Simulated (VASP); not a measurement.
# FeSi32 (a cell with a defect) in VASP: single point with HSE06

Aim: the single point of FeSi32 (a cell with a defect) with HSE06.

Program: VASP 6.6.1. These are calculated values, not measurements. Logs are shortened: lines on timing, memory, paths and dates and some standing lists are left out, and cuts for length are marked.

## Step 1: The cell of the first run

The cell holds a defect, 33 atoms: a = 9.474 Å, b = 9.474 Å, c = 9.474 Å, α = 109.47°, β = 109.47°, γ = 109.47°.

## Step 2: Single point, HSE06, collinear spin, ferromagnetic start

Contents of POSCAR:

```
FeSi32
1.0
   -5.4697000600      5.4697000600      5.4697000600
    5.4697000600     -5.4697000600      5.4697000600
    5.4697000600      5.4697000600     -5.4697000600
Si Fe
32 1
Direct
    0.0026665270      0.0034414780      0.7501440110
    0.0014972320      0.2503522730      0.5003700740
    0.0016348140      0.5007165960      0.2500929940
    0.0022176970      0.7503952220      0.0026668480
    0.2513721690      0.0002118590      0.4997946080
    0.2526994550      0.2537121710      0.2534775410
    0.2514122330      0.5003829620      0.0002786440
    0.2414251990      0.7504319080      0.7499979600
    0.5014750880      0.0005546260      0.2503297320
    0.5016485890      0.2505809330      0.0005106840
    0.5001823890      0.5024490240      0.7501137160
    0.5007686270      0.7504108480      0.5029017200
    0.7481461220     -0.0015875490     -0.0018577890
    0.7494185600      0.2469695970      0.7501869540
    0.7496084950      0.4975025240      0.4972552710
    0.7493059940      0.7504034780      0.2465463360
    0.0064785670      0.0033734120      0.0028781160
    0.0003168190      0.2522759620      0.7503337770
   -0.0000985640      0.4985356710      0.4982123300
    0.0001298680      0.7504537130      0.2516160410
    0.2519340240      0.0023722890      0.7501280760
    0.2516419970      0.2505607310      0.5007282820
    0.2520468600      0.5012758620      0.2507910690
    0.2516512400      0.7504564720      0.0018860200
    0.5011562450     -0.0004762250      0.4998790140
    0.4984685390      0.2486798550      0.2485372300
    0.5009562180      0.4999556320     -0.0005077550
    0.4897005720      0.7504474280      0.7507411740
    0.7514415060      0.0009063140      0.2500281980
    0.7515779750      0.2503435290      0.0006888550
    0.7535466560      0.4973207840      0.7500054550
    0.7542368820      0.7504966860      0.4971368280
    0.7457885790      0.7502650780      0.7493154980
```

Contents of INCAR.step1:

```
SYSTEM = FeSi32
PREC     = Accurate       ! precision mode
ENCUT    = 520            ! plane-wave cutoff, eV
EDIFF    = 1E-5           ! SCF threshold, eV
ISMEAR   = -1             ! smearing method
SIGMA    = 0.01           ! smearing width, eV
LREAL    = Auto         
LASPH    = .TRUE.         ! aspherical terms in the spheres
NELM     = 150            ! most SCF steps
ALGO     = Normal         ! electronic algorithm
ISIF     = 2              ! what is computed and relaxed
LWAVE    = .TRUE.         ! write WAVECAR
LCHARG   = .FALSE.        ! write CHGCAR
ISPIN    = 2              ! spin polarisation
MAGMOM   = 0 0 0 0 0 0 0 0 0 0 0 0 0 0 0 0 0 0 0 0 0 0 0 0 0 0 0 0 0 0 0 0 3 ! initial moments
LORBIT   = 11             ! projections on sites
NUPDOWN  = 3.0            ! fixed moment
LMAXMIX  = 4              ! l up to which the mixer works
NBANDS   = 94             ! bands
GGA      = PE             ! functional
NELECT   = 135.0        
LUSENCCL = .FALSE.
```

Contents of INCAR.step2:

```
SYSTEM = FeSi32
PREC     = Accurate       ! precision mode
ENCUT    = 520            ! plane-wave cutoff, eV
EDIFF    = 1E-6           ! SCF threshold, eV
ISMEAR   = -1             ! smearing method
SIGMA    = 0.01           ! smearing width, eV
LREAL    = Auto         
LASPH    = .TRUE.         ! aspherical terms in the spheres
NELM     = 150            ! most SCF steps
ALGO     = Normal         ! electronic algorithm
ISIF     = 2              ! what is computed and relaxed
LWAVE    = .FALSE.        ! write WAVECAR
LCHARG   = .FALSE.        ! write CHGCAR
ISPIN    = 2              ! spin polarisation
MAGMOM   = 0 0 0 0 0 0 0 0 0 0 0 0 0 0 0 0 0 0 0 0 0 0 0 0 0 0 0 0 0 0 0 0 3 ! initial moments
LORBIT   = 11             ! projections on sites
NUPDOWN  = 3.0            ! fixed moment
LMAXMIX  = 4              ! l up to which the mixer works
GGA      = PE             ! functional
LHFCALC  = .TRUE.         ! exact exchange
HFSCREEN = 0.2079         ! screening, 1/A
PRECFOCK = Fast         
NBANDS   = 94             ! bands
ISTART   = 1            
NELECT   = 135.0        
LUSENCCL = .FALSE.
```

Contents of KPOINTS:

```
regular mesh
0
G
  1 1 1
  0 0 0
```

Potentials or basis: VASP PAW PBE potentials, release 64 (Si, Fe).

Launch:

```bash
> cat potpaw_PBE.64/Si/POTCAR potpaw_PBE.64/Fe/POTCAR > POTCAR
> cp INCAR.step1 INCAR
> mpirun -np 1 vasp_gam > vasp.out
> cp INCAR.step2 INCAR
> mpirun -np 1 vasp_gam > vasp.out
```

OUTCAR:

```text
SYSTEM = FeSi32
   PREC = Accurate
   ENCUT = 520
   EDIFF = 1E-6
   ISMEAR = -1
   LREAL = Auto
   LASPH = .TRUE.
   NELM = 150
   ISIF = 2
   ISPIN = 2
   LORBIT = 11
   NUPDOWN = 3.0
   GGA = PE
   LHFCALC = .TRUE.
   HFSCREEN = 0.2079
   PRECFOCK = Fast
   ISTART = 1
   NELECT = 135.0

 ion  position               nearest neighbor table
   1  0.003  0.003  0.750-  18 2.36  21 2.36  32 2.38  17 2.38  33 2.79
   2  0.001  0.250  0.500-  19 2.36  18 2.37  29 2.37  22 2.37
   3  0.002  0.501  0.250-  19 2.36  20 2.37  30 2.37  23 2.37
   4  0.002  0.750  0.003-  20 2.36  24 2.37  31 2.38  17 2.38  33 2.79
   5  0.251  0.000  0.500-  21 2.36  20 2.37  22 2.37  25 2.37
   6  0.253  0.254  0.253-  22 2.36  23 2.36  17 2.36  26 2.36
   7  0.251  0.500  0.000-  24 2.36  18 2.37  27 2.37  23 2.37
   8  0.241  0.750  0.750-  28 2.35  21 2.36  19 2.36  24 2.36
   9  0.501  0.001  0.250-  24 2.36  26 2.37  29 2.37  25 2.37
  10  0.502  0.251  0.001-  21 2.36  26 2.37  27 2.37  30 2.37
  11  0.500  0.502  0.750-  22 2.37  27 2.37  28 2.38  31 2.42  33 2.70
  12  0.501  0.750  0.503-  23 2.37  25 2.37  28 2.38  32 2.42  33 2.69
  13  0.748  0.998  0.998-  30 2.37  29 2.37  28 2.38  17 2.42  33 2.71
  14  0.749  0.247  0.750-  30 2.36  25 2.36  31 2.36  18 2.36
  15  0.750  0.498  0.497-  26 2.36  19 2.36  31 2.38  32 2.38  33 2.78
  16  0.749  0.750  0.247-  27 2.36  29 2.36  32 2.36  20 2.36
  17  0.006  0.003  0.003-   6 2.36   1 2.38   4 2.38  13 2.42  33 2.42
  18  0.000  0.252  0.750-  14 2.36   1 2.36   7 2.37   2 2.37
  19  1.000  0.499  0.498-   8 2.36   3 2.36   2 2.36  15 2.36
  20  0.000  0.750  0.252-  16 2.36   4 2.36   5 2.37   3 2.37
  21  0.252  0.002  0.750-   8 2.36   5 2.36  10 2.36   1 2.36
  22  0.252  0.251  0.501-   6 2.36   5 2.37  11 2.37   2 2.37
  23  0.252  0.501  0.251-   6 2.36   3 2.37   7 2.37  12 2.37
  24  0.252  0.750  0.002-   8 2.36   9 2.36   7 2.36   4 2.37
  25  0.501  1.000  0.500-  14 2.36   5 2.37   9 2.37  12 2.37
  26  0.498  0.249  0.249-   6 2.36  15 2.36  10 2.37   9 2.37
  27  0.501  0.500  0.999-  16 2.36  10 2.37   7 2.37  11 2.37
  28  0.490  0.750  0.751-   8 2.35  13 2.38  11 2.38  12 2.38  33 2.43
  29  0.751  0.001  0.250-  16 2.36   2 2.37   9 2.37  13 2.37
  30  0.752  0.250  0.001-  14 2.36   3 2.37  10 2.37  13 2.37
  31  0.754  0.497  0.750-  14 2.36   4 2.38  15 2.38  11 2.42  33 2.42
  32  0.754  0.750  0.497-  16 2.36   1 2.38  15 2.38  33 2.42  12 2.42
  33  0.746  0.750  0.749-  32 2.42  31 2.42  17 2.42  28 2.43  12 2.69  11 2.70  13 2.71  15 2.78
                             1 2.79   4 2.79

  LATTYP: Found a body centered cubic cell.
 ALAT       =    10.9394001200

  Lattice vectors:

 A1 = (  -5.4697000600,   5.4697000600,   5.4697000600)
 A2 = (   5.4697000600,  -5.4697000600,   5.4697000600)
 A3 = (   5.4697000600,   5.4697000600,  -5.4697000600)

Analysis of symmetry for initial positions (statically):
=====================================================================
 Subroutine PRICEL returns:
 Original cell was already a primitive cell.

 Routine SETGRP: Setting up the symmetry group for a
 body centered cubic supercell.

 Subroutine GETGRP returns: Found  1 space group operations
 (whereof  1 operations were pure point group operations)
 out of a pool of 48 trial point group operations.

The static configuration has the point symmetry C_1 .

Analysis of symmetry for dynamics (positions and initial velocities):
=====================================================================
 Subroutine PRICEL returns:
 Original cell was already a primitive cell.

 Routine SETGRP: Setting up the symmetry group for a
 body centered cubic supercell.

 Subroutine GETGRP returns: Found  1 space group operations
 (whereof  1 operations were pure point group operations)
 out of a pool of 48 trial point group operations.

The dynamic configuration has the point symmetry C_1 .

Analysis of structural, dynamic, and magnetic symmetry:
=====================================================================
 Subroutine PRICEL returns:
[... 156 lines left out ...]
   TEBEG  =    0.0;   TEEND  =   0.0 temperature during run
   PSTRESS=    0.0 pullay stress
   NELECT =     135.0000    total number of electrons
   NUPDOWN=       3.0000    fix difference up-down
   EMIN   =  10.00;   EMAX   =-10.00  energy-range for DOS
   EFERMI =   0.00;   METHOD = LEGACY
   ISMEAR =    -1;   SIGMA  =   0.01  broadening in eV -4-tet -1-fermi 0-gaus
   EFERMI_NEDOS =   21; number of points for ismear=-14 and -15
   IALGO  =     38    algorithm
   IMIX   =      1    mixing-type and parameters
     AMIX     =   0.40;   BMIX     =  1.00
     AMIX_MAG =   1.60;   BMIX_MAG =  1.00
  volume/ion in A,a.u.               =      19.84       133.85
  Fermi-wavevector in a.u.,A,eV,Ry     =   0.967244  1.827826 12.729072  0.935560
  Thomas-Fermi vector in A             =   2.097113
   LORBIT       =     11    0 simple, 1 ext, 2 COOP (PROOUT), +10 PAW based schemes
   GGA     = PE    functional components
   LHFCALC =     T    Hartree Fock is set to
   PRECFOCK=fast      Normal, Fast or Accurate (Low or Medium for compatibility)
   ENCUT4O =  -1.0   cutoff for four orbital integrals eV
   NKREDX  =     1    reduce k-point grid by
   NKREDY  =     1    reduce k-point grid by
   NKREDZ  =     1    reduce k-point grid by
   AEXX    =    0.2500 exact exchange contribution
   HFSCREEN=    0.2079 screening length (either q_TF or 0.3 A-1)
   HFSCREENC=   0.2079 screening length for correlation (either q_TF or 0.3 A-1)
   ENCUTFOCK=  -1.0 apply spherical cutoff to Coloumb kernel
   IVDW    =     0    specifies the selected vdW correction
   LEPSILON=     F    determine dielectric tensor
   LRPA    =     F    only Hartree local field effects (RPA)
 spin polarized calculation
  energy-cutoff  :      520.00
  volume of cell :      654.56
 maximum number of plane-waves:      8775
 NGX is ok and might be reduce to    70
  NGX = 36; NGY = 36; NGZ = 36

 number of electron     135.0000003 magnetization       3.0000001

 Free energy of the ion-electron system (eV)
  ---------------------------------------------------
  ext. energy  EPLUGINS =         0.00000000
  ---------------------------------------------------
  free energy    TOTEN  =      -213.81235872 eV

  energy without entropy =     -213.81235872  energy(sigma->0) =     -213.81235872

 E-fermi :   5.7836     XC(G=0):  -7.8512

 val. band max:        5.5203291098   @ k =   0.0000   0.0000   0.0000
 cond. band min:       6.4287431396   @ k =   0.0000   0.0000   0.0000
 fundamental gap:      0.9084140297
 Fermi energy:         5.7116026321

 spin component 1

 k-point     1 :       0.0000    0.0000    0.0000
  band No.  band energies     occupation
      1      -7.7853      1.00000
      2      -5.8479      1.00000
      3      -5.7074      1.00000
      4      -5.6560      1.00000
      5      -5.6552      1.00000
      6      -5.4937      1.00000
[... 71 lines left out ...]
     78       8.3900      0.00000
     79       8.4173      0.00000
 Fermi energy:         5.7835729921

 spin component 2

 k-point     1 :       0.0000    0.0000    0.0000
  band No.  band energies     occupation
      1      -7.7675      1.00000
      2      -5.8299      1.00000
      3      -5.6651      1.00000
      4      -5.6112      1.00000
      5      -5.6108      1.00000
      6      -5.4709      1.00000
[... 71 lines left out ...]
     78       8.4037      0.00000
     79       8.4927      0.00000
 [bands above 79 left out]

------------------------ aborting loop because EDIFF is reached ----------------------------------------

  FORCE on cell =-STRESS in cart. coord.  units (eV):
  Direction    XX          YY          ZZ          XY          YZ          ZX
  --------------------------------------------------------------------------------------
  -------------------------------------------------------------------------------------
  Total      -13.3289315    -13.3552277    -13.3282651     -0.0113800     -0.0643314      0.0071354
  in kB      -32.6253659    -32.6897314    -32.6237347     -0.0278550     -0.1574646      0.0174655
  external PRESSURE =     -32.6462773 kB  Pullay stress =       0.0000000 kB

 VOLUME and BASIS-vectors are now :
 -----------------------------------------------------------------------------
  energy-cutoff  :      520.00
  volume of cell :      654.56
      direct lattice vectors                 reciprocal lattice vectors
    -5.469700060  5.469700060  5.469700060     0.000000000  0.091412691  0.091412691
     5.469700060 -5.469700060  5.469700060     0.091412691  0.000000000  0.091412691
     5.469700060  5.469700060 -5.469700060     0.091412691  0.091412691  0.000000000

 POSITION                                       TOTAL-FORCE (eV/Angst)
 -----------------------------------------------------------------------------------
      4.10730      4.09882     -4.06965         0.005096     -0.016719      0.209642
      4.09804      1.37571     -1.35933         0.045461      0.050136     -0.009852
      4.09776     -1.36189      1.37978         0.044914     -0.012648      0.046461
      4.10689     -4.07772      4.10198         0.009826      0.221692     -0.016013
      1.35996      4.10750     -1.35764        -0.044502     -0.009393     -0.049195
      1.39199      1.38091      1.38347        -0.025510     -0.153499     -0.148823
[... 25 lines left out ...]
      2.69873      2.73965      5.51125        -0.060022     -0.012346      0.061853
      4.12302      4.07405      4.08443         0.036930     -0.024190     -0.035074
 -----------------------------------------------------------------------------------
    total drift:                                0.002547     -0.008322     -0.005966

  FREE ENERGIE OF THE ION-ELECTRON SYSTEM (eV)
  ---------------------------------------------------
  free  energy   TOTEN  =      -213.8123587171 eV

  energy  without entropy=     -213.8123587171  energy(sigma->0) =     -213.81235872

 total charge

# of ion       s       p       d       tot
------------------------------------------
    1        0.739   0.965   0.000   1.704
    2        0.743   0.959   0.000   1.702
    3        0.743   0.959   0.000   1.702
    4        0.739   0.965   0.000   1.704
    5        0.743   0.959   0.000   1.702
    6        0.747   0.955   0.000   1.702
[... 25 lines left out ...]
   32        0.741   0.963   0.000   1.704
   33        0.331   0.406   6.397   7.134
--------------------------------------------------
tot         24.143  31.092   6.397  61.632

 magnetization (x)

# of ion       s       p       d       tot
------------------------------------------
    1        0.001  -0.001   0.000  -0.001
    2        0.001   0.005   0.000   0.006
    3        0.001   0.005   0.000   0.005
    4        0.001  -0.001   0.000  -0.000
    5        0.001   0.005   0.000   0.005
    6        0.000   0.002   0.000   0.002
[... 25 lines left out ...]
   32        0.001   0.027   0.000   0.028
   33        0.014   0.008   2.713   2.735
--------------------------------------------------
tot          0.005   0.242   2.713   2.960
```

Wall time 8.2 min (1 × NVIDIA H100 80GB with 1 thread of AMD EPYC 7R13 (Zen 3), shared host); peak memory 1.7 GiB.

Results:

```
Free energy                                           : -213.8124 eV
Largest force                                         : 0.320 eV/Å
Net moment                                            : 3.00 μB per cell
Site moments                                          : Si -0.00, +0.01, +0.00, +0.02, +0.03 (each value once); Fe +2.73 μB
Valence electrons inside the program's atomic spheres : Si 1.70, 1.69, 1.71, 1.72 (each value once); Fe 7.13
```

Forces on the atoms (eV/Å):
```
Si   0.005 -0.017  0.210
Si   0.045  0.050 -0.010
Si   0.045 -0.013  0.046
Si   0.010  0.222 -0.016
Si  -0.045 -0.009 -0.049
Si  -0.026 -0.153 -0.149
Si  -0.047 -0.050 -0.006
Si  -0.037  0.033  0.032
Si   0.004 -0.050  0.047
Si   0.005  0.049 -0.048
Si   0.040 -0.042  0.020
Si   0.037  0.017 -0.041
Si  -0.016 -0.043 -0.044
Si   0.154 -0.160  0.025
Si  -0.211 -0.013 -0.005
Si   0.154  0.024 -0.153
Si   0.005  0.067  0.054
Si   0.013 -0.015  0.004
Si  -0.041 -0.006 -0.012
Si   0.013  0.007 -0.013
Si   0.014 -0.005  0.047
Si  -0.042  0.059  0.017
Si  -0.043  0.016  0.059
Si   0.012  0.050 -0.009
Si  -0.058  0.015  0.043
Si  -0.001 -0.015 -0.016
Si  -0.064  0.043  0.014
Si   0.184 -0.190 -0.180
Si  -0.016  0.042  0.066
Si  -0.017  0.059  0.042
Si  -0.055  0.067 -0.002
Si  -0.060 -0.012  0.062
Fe   0.037 -0.024 -0.035
```

Caveat: the k points lie up to 0.81 Å⁻¹ apart, too coarse for converged energies, forces and pressures; the cell carries a net charge on a neutralising background, which shifts energy and pressure; the cell is charged against a uniform background, so pressure and absolute levels hang on convention; the PAW data sets were made with another functional, which shifts forces and pressure a little; the total moment is fixed, so each spin has its own Fermi level and the state may be an excited one.
